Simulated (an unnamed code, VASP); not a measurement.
**SmS in two plane-wave programs**

Wanted: the spread between two codes on one cell, functional and k mesh. The cell is taken from a series of VASP runs on this material, whose earlier steps may have relaxed, scaled or displaced it; both programs get it as it stands.

Calculated with the unnamed code; plane waves, with VASP 6.6.1 beside it; relaxation of cell and atoms at r2SCAN with rVV10, DFT+U.

In doubt: a part-filled 4f shell, where there is one, can sit in one of many states, so energies may not be the lowest and differences between runs may mislead; derivatives with an open 4f shell can jump between states, which bears on forces and vibrations.

## (1) Starting point

The structure is cubic, space group Fm-3m (No. 225). The conventional cell has a = 5.804 Å, b = 5.804 Å, c = 5.804 Å, α = 90.00°, β = 90.00°, γ = 90.00°. Nearest to Sm lie 6 S at 2.90 Å. Nearest to S lie 6 Sm at 2.90 Å. Farther neighbours and most contacts between anions are not listed.

## (2) VASP: relaxation of cell and atoms, r2SCAN with rVV10, DFT+U

The relaxed volume is the usual yardstick between codes: its relative difference is about their pressure difference at one cell divided by the bulk modulus.

Lines of VASP's logs that name or quote its potential files are left out.

INCAR

```
SYSTEM = SmS
PREC = Accurate
ENCUT = 450
EDIFF = 1E-07
NELM = 150
ISMEAR = 0
SIGMA = 0.05
LREAL = .FALSE.
ALGO = Normal
METAGGA = R2SCAN
LUSE_VDW = .TRUE.
IVDW_NL = 2
BPARAM = 11.95
CPARAM = 0.0093
LASPH = .TRUE.
NBANDS = 21
ISPIN = 2
MAGMOM = 5 0
LDAU = .TRUE.
LDAUTYPE = 2
LDAUL = 3 -1
LDAUU = 6 0
LDAUJ = 0 0
LDAUPRINT = 1
LMAXMIX = 6
AMIX = 0.2
BMIX = 1E-04
AMIX_MAG = 0.8
BMIX_MAG = 1E-04
LORBIT = 11
LWAVE = .FALSE.
LCHARG = .FALSE.
KPAR = 4
IBRION = 2
NSW = 50
ISIF = 3
EDIFFG = -0.002
```

POSCAR

```
SmS
1.0
    0.0000000000      2.9020919441      2.9020919441
    2.9020919441      0.0000000000      2.9020919441
    2.9020919441      2.9020919441      0.0000000000
Sm S
1 1
Direct
    0.5000000000      0.5000000000      0.5000000000
    0.0000000000      0.0000000000      0.0000000000
```

KPOINTS

```
Automatic mesh
0
Gamma
10 10 10
0 0 0
```

The projector-augmented-wave data sets are Sm and S (PBE family, release 64).

Launch:

```sh
mpirun -np 4 vasp_std
```

Numbers of over 12 decimals in the logs are rounded to 6 here.

Output:

```text
[banner, memory and clock lines left out]
running    4 mpi-ranks, on    1 nodes
 distrk:  each k-point on    1 cores,    4 groups
 distr:  one band on    1 cores,    1 groups

 POSCAR found type information on POSCAR SmS
 POSCAR found :  2 types and       2 ions
|                                                                             |
|               ----> ADVICE to this user running VASP <----                  |
|                                                                             |
|     You have switched on vdW-DFT.                                           |
|     This routine was written and supplied by Jiri Klimes. We recommend      |
|     that you carefully read and cite the following publications:            |
|       J. Klimes, D.R. Bowler, A. Michelides                                 |
|          J. Phys.: Cond Matt. 22 022201 (2010)                              |
|       J. Klimes, D.R. Bowler, A. Michelides                                 |
|          Phys. Rev. B. 83, 195131 (2011)                                    |
|     and references therein.                                                 |
|                                                                             |

|                                                                             |
|               ----> ADVICE to this user running VASP <----                  |
|                                                                             |
|     You enforced a specific xc type in the INCAR file but a different       |
|     [... a line on the potential file left out ...]
|     I HOPE YOU KNOW WHAT YOU ARE DOING!                                     |
|                                                                             |

 LDA part: xc-table for (None), standard interpolation
 POSCAR, INCAR and KPOINTS ok, starting setup
 FFT: planning ... GRIDC
 FFT: planning ... GRID_SOFT
 FFT: planning ... GRID
 WAVECAR not read
 entering main loop
       N       E                     dE             d eps       ncg     rms          rms(c)
Total rVV10 correction in eV:      0.5063456    23.5056282
Total rVV10 correction in eV:      0.5063456    23.5056282
Total rVV10 correction in eV:      0.5063456    23.5056282
Total rVV10 correction in eV:      0.5063456    23.5056282
DAV:   1     0.101313368329E+03    0.10131E+03   -0.75147E+03  5342   0.344E+03
DAV:   2    -0.258564383129E+02   -0.12717E+03   -0.11569E+03  5326   0.357E+02
DAV:   3    -0.431366926485E+02   -0.17280E+02   -0.16837E+02  6958   0.110E+02
DAV:   4    -0.452566668618E+02   -0.21200E+01   -0.20117E+01  7252   0.273E+01
DAV:   5    -0.454283817764E+02   -0.17171E+00   -0.16965E+00  6941   0.796E+00    0.854E+01
Total rVV10 correction in eV:      0.5035989    23.5056284
Total rVV10 correction in eV:      0.5035989    23.5056284
Total rVV10 correction in eV:      0.5035989    23.5056284
Total rVV10 correction in eV:      0.5035989    23.5056284
DAV:   6    -0.466377323718E+02   -0.12094E+01   -0.42916E+01  5038   0.113E+02    0.453E+01
Total rVV10 correction in eV:      0.5167720    23.5056290
Total rVV10 correction in eV:      0.5167720    23.5056290
Total rVV10 correction in eV:      0.5167720    23.5056290
Total rVV10 correction in eV:      0.5167720    23.5056290
DAV:   7    -0.454668379476E+02    0.11709E+01   -0.92666E+00  5571   0.793E+01    0.349E+01
Total rVV10 correction in eV:      0.5221460    23.5056289
Total rVV10 correction in eV:      0.5221460    23.5056289
Total rVV10 correction in eV:      0.5221460    23.5056289
Total rVV10 correction in eV:      0.5221460    23.5056289
DAV:   8    -0.457099966497E+02   -0.24316E+00   -0.13261E+00  7212   0.114E+01    0.227E+01
Total rVV10 correction in eV:      0.5333579    23.5056290
Total rVV10 correction in eV:      0.5333579    23.5056290
Total rVV10 correction in eV:      0.5333579    23.5056290
Total rVV10 correction in eV:      0.5333579    23.5056290
DAV:   9    -0.460591474833E+02   -0.34915E+00   -0.11016E+00  6780   0.172E+01    0.134E+01
Total rVV10 correction in eV:      0.5426877    23.5056290
Total rVV10 correction in eV:      0.5426877    23.5056290
Total rVV10 correction in eV:      0.5426877    23.5056290
Total rVV10 correction in eV:      0.5426877    23.5056290
DAV:  10    -0.461994619495E+02   -0.14031E+00   -0.50819E-01  6209   0.960E+00    0.882E+00
Total rVV10 correction in eV:      0.5486402    23.5056290
Total rVV10 correction in eV:      0.5486402    23.5056290
Total rVV10 correction in eV:      0.5486402    23.5056290
Total rVV10 correction in eV:      0.5486402    23.5056290
DAV:  11    -0.463516636545E+02   -0.15220E+00   -0.41540E-01  6759   0.107E+01    0.413E+00
Total rVV10 correction in eV:      0.5471047    23.5056290
[...]
Total rVV10 correction in eV:      0.5457016    23.5056290
Total rVV10 correction in eV:      0.5457016    23.5056290
Total rVV10 correction in eV:      0.5457016    23.5056290
DAV:   3    -0.463474727593E+02   -0.10962E-02   -0.10303E-03  7036   0.568E-01    0.317E-01
Total rVV10 correction in eV:      0.5455404    23.5056290
Total rVV10 correction in eV:      0.5455404    23.5056290
Total rVV10 correction in eV:      0.5455404    23.5056290
Total rVV10 correction in eV:      0.5455404    23.5056290
DAV:   4    -0.463474274958E+02    0.45264E-04   -0.99261E-04  5318   0.107E+00    0.781E-02
[...]
2 F= -.46347405E+02 E0= -.46344608E+02  d E =-.238796E-04  mag=     5.8265
 trial-energy change:   -0.000024  1 .order   -0.000011   -0.000055    0.000034
 step:   0.7754(harm=  0.6194)  dis= 0.00000  next Energy=   -46.347409 (dE=-0.275E-04)
 bond charge predicted
       N       E                     dE             d eps       ncg     rms          rms(c)
Total rVV10 correction in eV:      0.5454794    23.5056290
Total rVV10 correction in eV:      0.5454794    23.5056290
Total rVV10 correction in eV:      0.5454794    23.5056290
Total rVV10 correction in eV:      0.5454794    23.5056290
DAV:   1    -0.463475952880E+02   -0.19043E-03   -0.11813E-03  6011   0.592E-01    0.210E-01
Total rVV10 correction in eV:      0.5452487    23.5056290
Total rVV10 correction in eV:      0.5452487    23.5056290
Total rVV10 correction in eV:      0.5452487    23.5056290
Total rVV10 correction in eV:      0.5452487    23.5056290
DAV:   2    -0.463473443733E+02    0.25091E-03   -0.12708E-03  5353   0.106E+00    0.134E-01
Total rVV10 correction in eV:      0.5452598    23.5056290
Total rVV10 correction in eV:      0.5452598    23.5056290
Total rVV10 correction in eV:      0.5452598    23.5056290
Total rVV10 correction in eV:      0.5452598    23.5056290
DAV:   3    -0.463474096743E+02   -0.65301E-04   -0.53362E-05  7146   0.150E-01    0.712E-02
Total rVV10 correction in eV:      0.5452981    23.5056290
Total rVV10 correction in eV:      0.5452981    23.5056290
Total rVV10 correction in eV:      0.5452981    23.5056290
Total rVV10 correction in eV:      0.5452981    23.5056290
DAV:   4    -0.463474077199E+02    0.19544E-05   -0.55285E-05  5305   0.257E-01    0.164E-02
Total rVV10 correction in eV:      0.5452971    23.5056290
Total rVV10 correction in eV:      0.5452971    23.5056290
Total rVV10 correction in eV:      0.5452971    23.5056290
Total rVV10 correction in eV:      0.5452971    23.5056290
DAV:   5    -0.463474059255E+02    0.17944E-05   -0.85574E-06  7325   0.499E-02    0.102E-02
Total rVV10 correction in eV:      0.5452997    23.5056290
Total rVV10 correction in eV:      0.5452997    23.5056290
Total rVV10 correction in eV:      0.5452997    23.5056290
Total rVV10 correction in eV:      0.5452997    23.5056290
DAV:   6    -0.463474055374E+02    0.38803E-06   -0.18826E-06  6707   0.831E-03    0.101E-02
Total rVV10 correction in eV:      0.5453006    23.5056290
Total rVV10 correction in eV:      0.5453006    23.5056290
Total rVV10 correction in eV:      0.5453006    23.5056290
Total rVV10 correction in eV:      0.5453006    23.5056290
DAV:   7    -0.463474055423E+02   -0.48899E-08   -0.35237E-08  3418   0.213E-03
Total rVV10 correction in eV:      0.5453185    23.5056290
Total rVV10 correction in eV:      0.5453185    23.5056290
Total rVV10 correction in eV:      0.5453185    23.5056290
Total rVV10 correction in eV:      0.5453185    23.5056290
Total rVV10 correction in eV:      0.5453055    23.5056290
Total rVV10 correction in eV:      0.5453055    23.5056290
Total rVV10 correction in eV:      0.5453055    23.5056290
Total rVV10 correction in eV:      0.5453055    23.5056290
   3 F= -.46347406E+02 E0= -.46344613E+02  d E =-.244797E-04  mag=     5.8259
 curvature:  -0.26 expect dE=-0.275E-05 dE for cont linesearch -0.275E-05
 ZBRENT: interpolating
 opt :   0.5384  next Energy=   -46.347408 (dE=-0.274E-04)
 bond charge predicted
       N       E                     dE             d eps       ncg     rms          rms(c)
Total rVV10 correction in eV:      0.5453214    23.5056290
Total rVV10 correction in eV:      0.5453214    23.5056290
Total rVV10 correction in eV:      0.5453214    23.5056290
Total rVV10 correction in eV:      0.5453214    23.5056290
DAV:   1    -0.463476057822E+02   -0.20024E-03   -0.12661E-03  6036   0.605E-01    0.213E-01
Total rVV10 correction in eV:      0.5450845    23.5056290
Total rVV10 correction in eV:      0.5450845    23.5056290
Total rVV10 correction in eV:      0.5450845    23.5056290
Total rVV10 correction in eV:      0.5450845    23.5056290
DAV:   2    -0.463473334342E+02    0.27235E-03   -0.13628E-03  5335   0.110E+00    0.141E-01
Total rVV10 correction in eV:      0.5450967    23.5056290
Total rVV10 correction in eV:      0.5450967    23.5056290
Total rVV10 correction in eV:      0.5450967    23.5056290
Total rVV10 correction in eV:      0.5450967    23.5056290
DAV:   3    -0.463474055633E+02   -0.72129E-04   -0.58900E-05  7153   0.155E-01    0.778E-02
Total rVV10 correction in eV:      0.5451370    23.5056290
Total rVV10 correction in eV:      0.5451370    23.5056290
Total rVV10 correction in eV:      0.5451370    23.5056290
Total rVV10 correction in eV:      0.5451370    23.5056290
DAV:   4    -0.463474043749E+02    0.11884E-05   -0.59720E-05  5305   0.268E-01    0.202E-02
Total rVV10 correction in eV:      0.5451374    23.5056290
Total rVV10 correction in eV:      0.5451374    23.5056290
Total rVV10 correction in eV:      0.5451374    23.5056290
Total rVV10 correction in eV:      0.5451374    23.5056290
DAV:   5    -0.463474027065E+02    0.16684E-05   -0.98293E-06  7363   0.541E-02    0.138E-02
Total rVV10 correction in eV:      0.5451406    23.5056290
Total rVV10 correction in eV:      0.5451406    23.5056290
Total rVV10 correction in eV:      0.5451406    23.5056290
Total rVV10 correction in eV:      0.5451406    23.5056290
DAV:   6    -0.463474023723E+02    0.33418E-06   -0.21909E-06  6396   0.807E-03    0.138E-02
Total rVV10 correction in eV:      0.5451427    23.5056290
Total rVV10 correction in eV:      0.5451427    23.5056290
Total rVV10 correction in eV:      0.5451427    23.5056290
Total rVV10 correction in eV:      0.5451427    23.5056290
DAV:   7    -0.463474023958E+02   -0.23531E-07   -0.15580E-07  4124   0.357E-03
Total rVV10 correction in eV:      0.5451623    23.5056290
Total rVV10 correction in eV:      0.5451623    23.5056290
Total rVV10 correction in eV:      0.5451623    23.5056290
Total rVV10 correction in eV:      0.5451623    23.5056290
Total rVV10 correction in eV:      0.5451532    23.5056290
Total rVV10 correction in eV:      0.5451532    23.5056290
Total rVV10 correction in eV:      0.5451532    23.5056290
Total rVV10 correction in eV:      0.5451532    23.5056290
   4 F= -.46347402E+02 E0= -.46344616E+02  d E =-.213332E-04  mag=     5.8254
 curvature:  -0.27 expect dE=-0.642E-08 dE for cont linesearch -0.642E-08
 trial: gam= 0.00000 g(F)=  0.140E-58 g(S)=  0.238E-07 ort =-0.115E-05 (trialstep = 0.908E+00)
 search vector abs. value=  0.239E-07
 reached required accuracy - stopping structural energy minimisation
```

(Part 1 of 3 ends here.)

[Lines on the potential files, build, host, timing and source positions are cut from VASP's logs without a mark.]

[Logs are printed without paths, hosts, clocks, repeated set-up lines and the standing remarks that a program may print on its own settings, such as how far it seeks lower states.]

[Hosts, paths, dates, database ids (printed as entryN), source tags and the programs' standing remarks are cut or masked in the printed files.]
